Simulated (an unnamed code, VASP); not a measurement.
**FeO (Wuestite): VASP beside the unnamed code**

One calculation is typed for both programs; each brings its own data sets and cutoff. How far apart do they land?

Main program and level: unnamed code; plane waves, with VASP 6.6.1 beside it; zone-centre phonons at LDA, DFT+U.

The database entry behind the starting cell differs from later determinations by our own check (inexact against later determinations), so it need not match the best structure at ambient conditions.

## 1. Set-up

Symmetry: Fm-3m, No. 225, cubic system. The conventional cell has a = 4.311 Å, b = 4.311 Å, c = 4.311 Å, α = 90.00°, β = 90.00°, γ = 90.00°. Nearest to Fe lie 6 O at 2.16 Å. O has 6 Fe at 2.16 Å nearest. Farther neighbours and most contacts between anions are not listed.

## 2. VASP: zone-centre phonons, LDA, DFT+U

Second derivatives magnify differences that forces hide, and they need a tight electronic threshold.

Lines of VASP's logs that name or quote its potential files are left out.

INCAR reads:

```
SYSTEM = FeO
PREC = Accurate
ENCUT = 520
EDIFF = 1E-08
NELM = 100
ISMEAR = 1
SIGMA = 0.15
LREAL = .FALSE.
ALGO = Normal
GGA = CA
NBANDS = 14
ISPIN = 2
MAGMOM = 3 0
LDAU = .TRUE.
LDAUTYPE = 2
LDAUL = 2 -1
LDAUU = 5.3 0
LDAUJ = 0 0
LDAUPRINT = 1
LASPH = .TRUE.
LMAXMIX = 4
LORBIT = 11
LWAVE = .FALSE.
LCHARG = .FALSE.
KPAR = 2
IBRION = 6
NFREE = 2
POTIM = 0.015
NSW = 1
ISIF = 2
```

POSCAR reads:

```
FeO
1.0
    0.0000000000      2.1554000000      2.1554000000
    2.1554000000      0.0000000000      2.1554000000
    2.1554000000      2.1554000000      0.0000000000
Fe O
1 1
Direct
    0.0000000000      0.0000000000      0.0000000000
    0.5000000000      0.5000000000      0.5000000000
```

KPOINTS reads:

```
Automatic mesh
0
Gamma
18 18 18
0 0 0
```

PAW data sets: Fe and O (LDA family, release 64).

The run is started by

```bash
$ mpirun -np 2 vasp_std
```

Numbers of over 12 decimals in the logs are rounded to 6 here.

The log of the run:

```text
[banner, memory and clock lines left out]
running    2 mpi-ranks, on    1 nodes
 distrk:  each k-point on    1 cores,    2 groups
 distr:  one band on    1 cores,    1 groups

 POSCAR found type information on POSCAR FeO
 POSCAR found :  2 types and       2 ions
 LDA part: xc-table for (Slater(with rela. corr.)+CA(PZ))
 , standard interpolation
 POSCAR, INCAR and KPOINTS ok, starting setup
 FFT: planning ... GRIDC
 FFT: planning ... GRID_SOFT
 FFT: planning ... GRID
 WAVECAR not read
 entering main loop
       N       E                     dE             d eps       ncg     rms          rms(c)
DAV:   1     0.768810186016E+02    0.76881E+02   -0.70613E+03 11422   0.120E+03
DAV:   2    -0.100472052638E+02   -0.86928E+02   -0.74340E+02 11904   0.239E+02
DAV:   3    -0.154837463905E+02   -0.54365E+01   -0.53623E+01 12234   0.700E+01
DAV:   4    -0.155353961616E+02   -0.51650E-01   -0.51635E-01 12156   0.657E+00
DAV:   5    -0.155359294838E+02   -0.53332E-03   -0.53332E-03 12558   0.702E-01    0.187E+01
DAV:   6    -0.138268988167E+02    0.17090E+01   -0.15985E+01 14032   0.785E+01    0.250E+01
DAV:   7    -0.138343214087E+02   -0.74226E-02   -0.14832E+00 12218   0.289E+01    0.120E+01
DAV:   8    -0.138152114109E+02    0.19110E-01   -0.20047E-01 14052   0.503E+00    0.633E+00
DAV:   9    -0.137943531661E+02    0.20858E-01   -0.19607E-02 14432   0.173E+00    0.856E-01
DAV:  10    -0.137947207679E+02   -0.36760E-03   -0.33688E-03 14570   0.719E-01    0.108E-01
DAV:  11    -0.137947651976E+02   -0.44430E-04   -0.23500E-04 13144   0.229E-01    0.547E-02
DAV:  12    -0.137947887034E+02   -0.23506E-04   -0.10629E-05 12850   0.538E-02    0.254E-02
DAV:  13    -0.137947977902E+02   -0.90868E-05   -0.81930E-06 13140   0.371E-02    0.625E-03
DAV:  14    -0.137947982003E+02   -0.41014E-06   -0.62912E-07 12330   0.746E-03    0.411E-03
DAV:  15    -0.137947982630E+02   -0.62633E-07   -0.81374E-08 12844   0.410E-03    0.127E-03
DAV:  16    -0.137947982593E+02    0.36948E-08   -0.89688E-09  8788   0.129E-03
   1 F= -.13794798E+02 E0= -.13794944E+02  d E =0.436255E-03  mag=     4.0042
[...]
2 F= -.13794310E+02 E0= -.13794454E+02  d E =0.434841E-03  mag=     4.0042
[...]
3 F= -.13794309E+02 E0= -.13794454E+02  d E =0.434843E-03  mag=     4.0042
[...]
4 F= -.13794313E+02 E0= -.13794458E+02  d E =0.434841E-03  mag=     4.0042
 Finite differences progress:
  Degree of freedom:   2/  2
  Displacement:        1/  2
  Total:               3/  4
 bond charge predicted
       N       E                     dE             d eps       ncg     rms          rms(c)
DAV:   1    -0.137909098007E+02    0.34032E-02   -0.34235E+00 26892   0.138E+01    0.269E-01
DAV:   2    -0.137946403135E+02   -0.37305E-02   -0.45084E-02 28264   0.205E+00    0.155E-01
DAV:   3    -0.137943527950E+02    0.28752E-03   -0.62456E-04 30790   0.276E-01    0.123E-01
DAV:   4    -0.137943127208E+02    0.40074E-04   -0.17349E-04 29868   0.132E-01    0.355E-02
DAV:   5    -0.137943144986E+02   -0.17778E-05   -0.27728E-05 29304   0.431E-02    0.141E-02
DAV:   6    -0.137943139687E+02    0.52994E-06   -0.11063E-06 36602   0.204E-02    0.907E-03
DAV:   7    -0.137943148813E+02   -0.91263E-06   -0.50175E-06 32220   0.208E-02    0.568E-03
DAV:   8    -0.137943154502E+02   -0.56883E-06   -0.53297E-07 34682   0.617E-03    0.591E-03
DAV:   9    -0.137943130861E+02    0.23641E-05   -0.14593E-05 32274   0.303E-02    0.264E-03
DAV:  10    -0.137943130538E+02    0.32311E-07   -0.72910E-07 36282   0.685E-03    0.136E-03
DAV:  11    -0.137943130578E+02   -0.39968E-08   -0.15934E-08 21520   0.114E-03
   5 F= -.13794313E+02 E0= -.13794458E+02  d E =0.434841E-03  mag=     4.0042
 Finite differences progress:
  Degree of freedom:   2/  2
  Displacement:        2/  2
  Total:               4/  4
```

Hardware: 2 MPI ranks of AMD EPYC 7R43 (Zen 3), shared host.

From OUTCAR (step 2):

```text
ion  position               nearest neighbor table
   1  0.000  0.000  0.000-   2 2.16   2 2.16   2 2.16   2 2.16   2 2.16   2 2.16
   2  0.500  0.500  0.500-   1 2.16   1 2.16   1 2.16   1 2.16   1 2.16   1 2.16

  LATTYP: Found a face centered cubic cell.
 ALAT       =     4.3108000000

 Subroutine GETGRP returns: Found 48 space group operations
 (whereof 48 operations were pure point group operations)

The static configuration has the point symmetry O_h .

 Found    195 irreducible k-points:

   k-points           NKPTS =    195   k-points in BZ     NKDIM =    195   number of bands    NBANDS=     14

   dimension x,y,z NGX =    24 NGY =   24 NGZ =   24
   dimension x,y,z NGXF=    48 NGYF=   48 NGZF=   48

   ENCUT  =  520.0 eV  38.22 Ry    6.18 a.u.   5.67  5.67  5.67*2*pi/ulx,y,z

   NELECT =      14.0000    total number of electrons

 k-points in reciprocal lattice and weights: Automatic mesh
   0.00000000  0.00000000  0.00000000       0.000
   0.05555556  0.00000000  0.00000000       0.001
   0.11111111  0.00000000  0.00000000       0.001
   0.16666667  0.00000000  0.00000000       0.001
   0.22222222  0.00000000  0.00000000       0.001
   0.27777778  0.00000000  0.00000000       0.001
   0.33333333  0.00000000  0.00000000       0.001
   0.38888889  0.00000000  0.00000000       0.001
   0.44444444  0.00000000  0.00000000       0.001
[...]
1 -45.1690       2 -71.1646

 E-fermi :   6.4891

 spin component 1
 k-point     1 :       0.0000    0.0000    0.0000
  band No.  band energies     occupation
    ...
      6      -0.5081      1.00000
      7       2.3973      1.00000
      8       2.3973      1.00000
      9       2.3992      1.00000
     10       6.1406      1.00246
     11      20.8922      0.00000
     12      20.8939      0.00000
     13      20.8939      0.00000
     14      21.2760      0.00000

 k-point     2 :       0.0556    0.0000    0.0000
  band No.  band energies     occupation
    ...
      6      -0.4951      1.00000
      7       2.2152      1.00000
      8       2.4898      1.00000
      9       2.4916      1.00000
     10       6.3829      0.96273
     11      19.7487      0.00000
     12      20.8930      0.00000
     13      20.8934      0.00000
     14      22.3831      0.00000

 k-point     3 :       0.1111    0.0000    0.0000
  band No.  band energies     occupation
    ...
      5      -0.4404      1.00000
      6      -0.4403      1.00000
      7       1.8237      1.00000
      8       2.7325      1.00000
      9       2.7340      1.00000
     10       6.9747     -0.00002
     11      18.4925      0.00000
     12      20.8448      0.00000
     13      20.8449      0.00000
     14      23.3834      0.00000

 k-point     4 :       0.1667    0.0000    0.0000
  band No.  band energies     occupation
    ...
      5      -0.3500      1.00000
      6      -0.3500      1.00000
      7       1.4689      1.00000
      8       3.0568      1.00000
      9       3.0581      1.00000
     10       7.7086     -0.00000
     11      17.3324      0.00000
     12      20.6266      0.00000
     13      20.6268      0.00000
     14      23.8404      0.00000

 k-point     5 :       0.2222    0.0000    0.0000
  band No.  band energies     occupation
    ...
      5      -0.2364      1.00000
      6      -0.2363      1.00000
      7       1.2746      1.00000
      8       3.4043      1.00000
      9       3.4054      1.00000
     10       8.4473     -0.00000
     11      16.3080      0.00000
     12      20.1801      0.00000
     13      20.1805      0.00000
     14      23.9168      0.00000

 k-point     6 :       0.2778    0.0000    0.0000
  band No.  band energies     occupation
    ...
      5      -0.1132      1.00000
      6      -0.1131      1.00000
      7       1.2288      1.00000
      8       3.7347      1.00000
      9       3.7356      1.00000
     10       9.0946     -0.00000
     11      15.4661      0.00000
     12      19.6178      0.00000
     13      19.6185      0.00000
     14      23.9090      0.00000

  Total       -2.0289564     -2.0372604     -2.0372604     -0.0000000      0.0000000      0.0000000
  in kB     -162.3191112   -162.9834458   -162.9834458     -0.0000000      0.0000000      0.0000000
  external PRESSURE =    -162.7620009 kB  Pullay stress =       0.0000000 kB

  energy-cutoff  :      520.00
  volume of cell :       20.03
      direct lattice vectors                 reciprocal lattice vectors
     0.000000000  2.155400000  2.155400000    -0.231975503  0.231975503  0.231975503
     2.155400000  0.000000000  2.155400000     0.231975503 -0.231975503  0.231975503
     2.155400000  2.155400000  0.000000000     0.231975503  0.231975503 -0.231975503

 POSITION                                       TOTAL-FORCE (eV/Angst)
 -----------------------------------------------------------------------------------
      0.00000      0.00000      0.00000        -0.066223      0.000000      0.000000
      2.14040      2.15540      2.15540         0.066223      0.000000      0.000000
 -----------------------------------------------------------------------------------
    total drift:                               -0.000254      0.000000      0.000000

  FREE ENERGIE OF THE ION-ELECTRON SYSTEM (eV)
  ---------------------------------------------------
  free  energy   TOTEN  =       -13.7943130578 eV

  energy  without entropy=      -13.7947478984  energy(sigma->0) =      -13.79445800

 Eigenvectors and eigenvalues of the dynamical matrix
 ----------------------------------------------------

   1 f  =    9.316392 THz    58.536618 2PiTHz  310.761391 cm-1    38.529485 meV
             X         Y         Z           dx          dy          dz
      0.000000  0.000000  0.000000     0.000000    0.472383    0.000000
      2.155400  2.155400  2.155400     0.000000   -0.881393    0.000000

   2 f  =    9.316392 THz    58.536618 2PiTHz  310.761391 cm-1    38.529485 meV
             X         Y         Z           dx          dy          dz
      0.000000  0.000000  0.000000    -0.472383    0.000000    0.000000
      2.155400  2.155400  2.155400     0.881393    0.000000    0.000000

   3 f  =    9.316392 THz    58.536618 2PiTHz  310.761391 cm-1    38.529485 meV
             X         Y         Z           dx          dy          dz
      0.000000  0.000000  0.000000     0.000000    0.000000   -0.472383
      2.155400  2.155400  2.155400     0.000000    0.000000    0.881393

   4 f/i=    0.005044 THz     0.031694 2PiTHz    0.168260 cm-1     0.020862 meV
             X         Y         Z           dx          dy          dz
      0.000000  0.000000  0.000000     0.881393    0.000000    0.000000
      2.155400  2.155400  2.155400     0.472383    0.000000    0.000000

   5 f/i=    0.005044 THz     0.031694 2PiTHz    0.168260 cm-1     0.020862 meV
             X         Y         Z           dx          dy          dz
      0.000000  0.000000  0.000000     0.000000   -0.881393    0.000000
      2.155400  2.155400  2.155400     0.000000   -0.472383    0.000000

   6 f/i=    0.005044 THz     0.031694 2PiTHz    0.168260 cm-1     0.020862 meV
             X         Y         Z           dx          dy          dz
      0.000000  0.000000  0.000000     0.000000    0.000000    0.881393
      2.155400  2.155400  2.155400     0.000000    0.000000    0.472383

 ELASTIC MODULI CONTR FROM IONIC RELAXATION (kBar)
 Direction    XX          YY          ZZ          XY          YZ          ZX
 --------------------------------------------------------------------------------
 XX           0.0000      0.0000      0.0000      0.0000      0.0000      0.0000
 YY           0.0000      0.0000      0.0000      0.0000      0.0000      0.0000
 ZZ           0.0000      0.0000      0.0000      0.0000      0.0000      0.0000
 XY           0.0000      0.0000      0.0000      0.0000      0.0000      0.0000
 YZ           0.0000      0.0000      0.0000      0.0000      0.0000      0.0000
 ZX           0.0000      0.0000      0.0000      0.0000      0.0000      0.0000
 --------------------------------------------------------------------------------

 total charge
# of ion       s       p       d       tot
------------------------------------------
    1        0.301   0.376   6.103   6.780
    2        1.539   3.437   0.000   4.976
--------------------------------------------------
tot          1.840   3.813   6.103  11.756

 magnetization (x)
# of ion       s       p       d       tot
------------------------------------------
    1        0.023   0.019   3.804   3.846
    2        0.019   0.169   0.000   0.189
--------------------------------------------------
tot          0.042   0.189   3.804   4.034

[... 6 further parts left out ...]
```

CONTCAR:

```
FeO
   1.00000000000000
     0.0000000000000000    2.1554000000000002    2.1554000000000002
     2.1554000000000002    0.0000000000000000    2.1554000000000002
     2.1554000000000002    2.1554000000000002    0.0000000000000000
  Fe              O
     1     1
Direct
     0.0000000000000000    0.0000000000000000    0.0000000000000000
     0.5034796325508026    0.4965203674491974    0.4965203674491974
```

The last energy, forces, stress and levels in OUTCAR belong to the last displaced cell, not to the cell of POSCAR.

(Continued in part 2 of 2.)

[Lines on the potential files, build, host, timing and source positions are cut from VASP's logs without a mark.]

[Logs are printed without paths, hosts, clocks, repeated set-up lines and the standing remarks that a program may print on its own settings, such as how far it seeks lower states.]

[Hosts, paths, dates, database ids (printed as entryN), source tags and the programs' standing remarks are cut or masked in the printed files.]
